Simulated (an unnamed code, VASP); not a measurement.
# MoS2 in two plane-wave programs

Aim: how closely do two programs agree when they are given the same cell, functional and k mesh?

Main program and level: unnamed code; plane waves, with VASP 6.6.1 beside it; band structure at LDA.

The database entry behind the starting cell differs from later determinations by our own check (about 0.3 % long), so it need not match the best structure at ambient conditions.

### Step 1. The structure

Symmetry: P6_3/mmc, No. 194, hexagonal system. Conventional cell: a = 3.169 Å, b = 3.169 Å, c = 12.324 Å, α = 90.00°, β = 90.00°, γ = 120.00°. Nearest to Mo lie 6 S at 2.39 Å. Nearest to S lie 3 Mo at 2.39 Å. Farther neighbours and most contacts between anions are not listed.

Structure file:

```xyz
6
Lattice="3.1690 0.0000 0.0000 -1.5845 2.7444 0.0000 0.0000 0.0000 12.3240" Properties=species:S:1:pos:R:3 pbc="T T T"
Mo    0.0000    1.8296    3.0810
Mo    1.5845    0.9148    9.2430
S     0.0000    1.8296    7.6998
S     1.5845    0.9148    1.5378
S     0.0000    1.8296   10.7862
S     1.5845    0.9148    4.6242
```

### Step 2. VASP: band structure, LDA

Levels along a path test the potential and the projectors away from the mesh points.

Lines of VASP's logs that name or quote its potential files are left out.

Input file INCAR:

```
SYSTEM = MoS2
PREC = Accurate
ENCUT = 370
EDIFF = 1E-08
NELM = 100
ISMEAR = 0
SIGMA = 0.01
LREAL = .FALSE.
ALGO = Normal
GGA = CA
NBANDS = 32
LASPH = .TRUE.
LORBIT = 11
LWAVE = .TRUE.
LCHARG = .FALSE.
KPAR = 8
```

Input file POSCAR:

```
MoS2
1.0
    3.1690000000      0.0000000000      0.0000000000
   -1.5845000000      2.7444345046      0.0000000000
    0.0000000000      0.0000000000     12.3240000000
Mo S
2 4
Direct
    0.3333333333      0.6666666667      0.2500000000
    0.6666666667      0.3333333333      0.7500000000
    0.3333333333      0.6666666667      0.6247813319
    0.6666666667      0.3333333333      0.1247813319
    0.3333333333      0.6666666667      0.8752186681
    0.6666666667      0.3333333333      0.3752186681
```

Input file KPOINTS:

```
Automatic mesh
0
Gamma
6 6 2
0 0 0
```

Input file KPOINTS_OPT:

```
Line mode
12
Line-mode
Reciprocal
  0.00000000   0.00000000   0.00000000 GAMMA
  0.50000000   0.00000000   0.00000000 M

  0.50000000   0.00000000   0.00000000 M
  0.33333333   0.33333333   0.00000000 K

  0.33333333   0.33333333   0.00000000 K
  0.00000000   0.00000000   0.00000000 GAMMA

  0.00000000   0.00000000   0.00000000 GAMMA
  0.00000000   0.00000000   0.50000000 A

  0.00000000   0.00000000   0.50000000 A
  0.50000000   0.00000000   0.50000000 L

  0.50000000   0.00000000   0.50000000 L
  0.33333333   0.33333333   0.50000000 H

  0.33333333   0.33333333   0.50000000 H
  0.00000000   0.00000000   0.50000000 A

  0.50000000   0.00000000   0.50000000 L
  0.50000000   0.00000000   0.00000000 M

  0.33333333   0.33333333   0.00000000 K
  0.33333333   0.33333333   0.50000000 H
```

PAW data sets: Mo_sv_GW and S_GW (LDA family, release 64).

The run is started by

```sh
mpirun -np 8 vasp_std
```

Numbers of over 12 decimals in the logs are rounded to 6 here.

Output:

```text
[banner, memory and clock lines left out]
running    8 mpi-ranks, on    1 nodes
 distrk:  each k-point on    1 cores,    8 groups
 distr:  one band on    1 cores,    1 groups

 POSCAR found type information on POSCAR MoS
 POSCAR found :  2 types and       6 ions
|                                                                             |
|           W    W    AA    RRRRR   N    N  II  N    N   GGGG   !!!           |
|           W    W   A  A   R    R  NN   N  II  NN   N  G    G  !!!           |
|           W    W  A    A  R    R  N N  N  II  N N  N  G       !!!           |
|           W WW W  AAAAAA  RRRRR   N  N N  II  N  N N  G  GGG   !            |
|           WW  WW  A    A  R   R   N   NN  II  N   NN  G    G                |
|           W    W  A    A  R    R  N    N  II  N    N   GGGG   !!!           |
|                                                                             |
|     For optimal performance we recommend to set                             |
|       NCORE = 2 up to number-of-cores-per-socket                            |
|     NCORE specifies how many cores store one orbital (NPAR=cpu/NCORE).      |
|     This setting can greatly improve the performance of VASP for DFT.       |
|     The default, NCORE=1 might be grossly inefficient on modern             |
|     multi-core architectures or massively parallel machines. Do your        |
|     Unfortunately you need to use the default for GW and RPA                |
|     calculations (for HF NCORE is supported but not extensively tested      |
|     yet).                                                                   |
|                                                                             |

 LDA part: xc-table for (Slater(with rela. corr.)+CA(PZ))
 , standard interpolation
 POSCAR, INCAR and KPOINTS ok, starting setup
 FFT: planning ... GRIDC
 FFT: planning ... GRID_SOFT
 FFT: planning ... GRID
 WAVECAR not read
 entering main loop
       N       E                     dE             d eps       ncg     rms          rms(c)
DAV:   1     0.358140897079E+03    0.35814E+03   -0.24543E+04  1040   0.122E+03
DAV:   2    -0.264091736592E+02   -0.38455E+03   -0.37671E+03  1360   0.507E+02
DAV:   3    -0.559032324926E+02   -0.29494E+02   -0.29301E+02  1296   0.124E+02
DAV:   4    -0.573627860818E+02   -0.14596E+01   -0.14549E+01  1488   0.307E+01
DAV:   5    -0.574179340968E+02   -0.55148E-01   -0.55056E-01  1472   0.519E+00    0.147E+01
DAV:   6    -0.519186622123E+02    0.54993E+01   -0.48707E+01  1544   0.468E+01    0.700E+00
DAV:   7    -0.505863892640E+02    0.13323E+01   -0.10080E+01  1608   0.226E+01    0.394E+00
DAV:   8    -0.504956274019E+02    0.90762E-01   -0.62430E-01  1240   0.484E+00    0.101E+00
DAV:   9    -0.504983825224E+02   -0.27551E-02   -0.82282E-02  1536   0.160E+00    0.442E-01
DAV:  10    -0.504962977973E+02    0.20847E-02   -0.15627E-02  1576   0.110E+00    0.167E-01
DAV:  11    -0.504961468313E+02    0.15097E-03   -0.27678E-03  1488   0.448E-01    0.639E-02
DAV:  12    -0.504960460088E+02    0.10082E-03   -0.42024E-04  1488   0.140E-01    0.131E-02
DAV:  13    -0.504960485196E+02   -0.25108E-05   -0.54031E-05  1480   0.366E-02    0.722E-03
DAV:  14    -0.504960479327E+02    0.58687E-06   -0.34139E-06  1480   0.143E-02    0.250E-03
DAV:  15    -0.504960479032E+02    0.29511E-07   -0.30611E-07  1112   0.351E-03    0.124E-03
DAV:  16    -0.504960479026E+02    0.54479E-09   -0.73535E-08  1200   0.159E-03
   1 F= -.50496048E+02 E0= -.50496048E+02  d E =-.415014E-70
 Start KPOINTS_OPT (optional k-point list driver)
k-point batch [1-14\108]
       N       E                     dE             ncg
DAV:   1    -0.784009702930E+03   -0.13158E+05     1024
DAV:   2    -0.643810092375E+04   -0.56541E+04     1280
DAV:   3    -0.692613942983E+04   -0.48804E+03     1312
DAV:   4    -0.695275887908E+04   -0.26619E+02     1496
DAV:   5    -0.695416608156E+04   -0.14072E+01     1480
DAV:   6    -0.695425945841E+04   -0.93377E-01     1520
DAV:   7    -0.695426823964E+04   -0.87812E-02     1504
DAV:   8    -0.695426934967E+04   -0.11100E-02     1544
DAV:   9    -0.695426955026E+04   -0.20058E-03     1496
DAV:  10    -0.695426958549E+04   -0.35231E-04     1352
DAV:  11    -0.695426959055E+04   -0.50584E-05     1008
DAV:  12    -0.695426959135E+04   -0.80748E-06      824
DAV:  13    -0.695426959150E+04   -0.14575E-06      776
DAV:  14    -0.695426959152E+04   -0.24778E-07      784
DAV:  15    -0.695426959153E+04   -0.79353E-08      776
[...]
k-point batch [99-108\108]
       N       E                     dE             ncg
DAV:   1     0.580931558033E+04   -0.19747E+05      728
DAV:   2     0.217861571986E+04   -0.36307E+04      952
DAV:   3     0.189521855389E+04   -0.28340E+03      904
DAV:   4     0.187881990457E+04   -0.16399E+02     1072
DAV:   5     0.187808653825E+04   -0.73337E+00     1032
DAV:   6     0.187804955883E+04   -0.36979E-01     1024
DAV:   7     0.187804627346E+04   -0.32854E-02     1056
DAV:   8     0.187804598233E+04   -0.29114E-03     1064
DAV:   9     0.187804595506E+04   -0.27265E-04     1032
DAV:  10     0.187804595203E+04   -0.30306E-05      832
DAV:  11     0.187804595166E+04   -0.37284E-06      680
DAV:  12     0.187804595163E+04   -0.26661E-07      624
DAV:  13     0.187804595163E+04   -0.37589E-08      568
 writing wavefunctions
```

OUTCAR, selected parts (step 2):

```text
ion  position               nearest neighbor table
   1  0.333  0.667  0.250-   4 2.39   6 2.39   4 2.39   6 2.39   4 2.39   6 2.39
   2  0.667  0.333  0.750-   3 2.39   5 2.39   3 2.39   5 2.39   3 2.39   5 2.39
   3  0.333  0.667  0.625-   2 2.39   2 2.39   2 2.39
   4  0.667  0.333  0.125-   1 2.39   1 2.39   1 2.39
   5  0.333  0.667  0.875-   2 2.39   2 2.39   2 2.39
   6  0.667  0.333  0.375-   1 2.39   1 2.39   1 2.39

  LATTYP: Found a hexagonal cell.
 ALAT       =     3.1690000000
 C/A-ratio  =     3.8889239508

 Subroutine GETGRP returns: Found 24 space group operations
 (whereof 12 operations were pure point group operations)

The static configuration has the point symmetry D_3d.
 The point group associated with its full space group is D_6h.

 Found     14 irreducible k-points:

   k-points           NKPTS =     14   k-points in BZ     NKDIM =     14   number of bands    NBANDS=     32

   dimension x,y,z NGX =    20 NGY =   20 NGZ =   80
   dimension x,y,z NGXF=    40 NGYF=   40 NGZF=  160

   ENCUT  =  370.0 eV  27.19 Ry    5.21 a.u.   4.97  4.97 19.33*2*pi/ulx,y,z

   NELECT =      52.0000    total number of electrons

 k-points in reciprocal lattice and weights: Automatic mesh
   0.00000000  0.00000000  0.00000000       0.014
   0.16666667 -0.00000000  0.00000000       0.083
   0.33333333 -0.00000000  0.00000000       0.083
   0.50000000 -0.00000000  0.00000000       0.042
   0.16666667  0.16666667  0.00000000       0.083
   0.33333333  0.16666667  0.00000000       0.167
   0.33333333  0.33333333  0.00000000       0.028
   0.00000000  0.00000000  0.50000000       0.014
   0.16666667 -0.00000000  0.50000000       0.083
[...]
0.33333333  0.16666667  0.50000000       0.167
   0.33333333  0.33333333  0.50000000       0.028

 average (electrostatic) potential at core
       1 -98.6560       2 -98.6560       3 -87.9574       4 -87.9574       5 -87.9574
       6 -87.9574

 E-fermi :   7.4408

 k-point     1 :       0.0000    0.0000    0.0000
  band No.  band energies     occupation
    ...
     22       5.0093      2.00000
     23       5.0093      2.00000
     24       6.1000      2.00000
     25       6.1228      2.00000
     26       7.3172      2.00000
     27       9.3446      0.00000
     28       9.3536      0.00000
     29       9.3650      0.00000
     30       9.3710      0.00000
     31       9.5957      0.00000
    ...

 k-point     2 :       0.1667   -0.0000    0.0000
  band No.  band energies     occupation
    ...
     22       4.4578      2.00000
     23       5.1818      2.00000
     24       6.0754      2.00000
     25       6.1487      2.00000
     26       6.5146      2.00000
     27       8.7598      0.00000
     28       9.0827      0.00000
     29       9.1516      0.00000
     30       9.3639      0.00000
     31       9.3677      0.00000
    ...

 k-point     3 :       0.3333   -0.0000    0.0000
  band No.  band energies     occupation
    ...
     22       5.0943      2.00000
     23       5.1993      2.00000
     24       5.2744      2.00000
     25       5.4201      2.00000
     26       5.6777      2.00000
     27       8.6375      0.00000
     28       8.7327      0.00000
     29       8.8853      0.00000
     30       9.3738      0.00000
     31       9.6863      0.00000
    ...

  Total       -2.9372607     -2.9372607     -0.9179093     -0.0000000      0.0000000      0.0000000
  in kB      -43.9062428    -43.9062428    -13.7209306     -0.0000000      0.0000000      0.0000000
  external PRESSURE =     -33.8444721 kB  Pullay stress =       0.0000000 kB

  energy-cutoff  :      370.00
  volume of cell :      107.18
      direct lattice vectors                 reciprocal lattice vectors
     3.169000000  0.000000000  0.000000000     0.315556958  0.182186895  0.000000000
    -1.584500000  2.744434505  0.000000000     0.000000000  0.364373789  0.000000000
     0.000000000  0.000000000 12.324000000     0.000000000  0.000000000  0.081142486

 POSITION                                       TOTAL-FORCE (eV/Angst)
 -----------------------------------------------------------------------------------
     -0.00000      1.82962      3.08100         0.000000     -0.000000      0.000000
      1.58450      0.91481      9.24300        -0.000000      0.000000      0.000000
     -0.00000      1.82962      7.69981        -0.000000      0.000000      0.008298
      1.58450      0.91481      1.53781         0.000000      0.000000      0.008298
     -0.00000      1.82962     10.78619        -0.000000      0.000000     -0.008298
      1.58450      0.91481      4.62419         0.000000      0.000000     -0.008298
 -----------------------------------------------------------------------------------
    total drift:                               -0.000000      0.000000     -0.000000

  FREE ENERGIE OF THE ION-ELECTRON SYSTEM (eV)
  ---------------------------------------------------
  free  energy   TOTEN  =       -50.4960479026 eV

  energy  without entropy=      -50.4960479026  energy(sigma->0) =      -50.49604790

 total charge
# of ion       s       p       d       f       tot
--------------------------------------------------
    1        2.105   6.051   3.069   0.030  11.256
    2        2.105   6.051   3.069   0.030  11.256
    3        1.350   2.295   0.074   0.000   3.719
    4        1.350   2.295   0.074   0.000   3.719
    5        1.350   2.295   0.074   0.000   3.719
    6        1.350   2.295   0.074   0.000   3.719
--------------------------------------------------
tot          9.613  21.283   6.431   0.061  37.387

[... 3 further parts left out ...]
```

This run has no spin polarisation, although Mo can carry a moment.

(Part 1 of 2 ends here.)

[Lines on the potential files, build, host, timing and source positions are cut from VASP's logs without a mark.]

[Logs are printed without paths, hosts, clocks, repeated set-up lines and the standing remarks that a program may print on its own settings, such as how far it seeks lower states.]

[Hosts, paths, dates, database ids (printed as entryN), source tags and the programs' standing remarks are cut or masked in the printed files.]
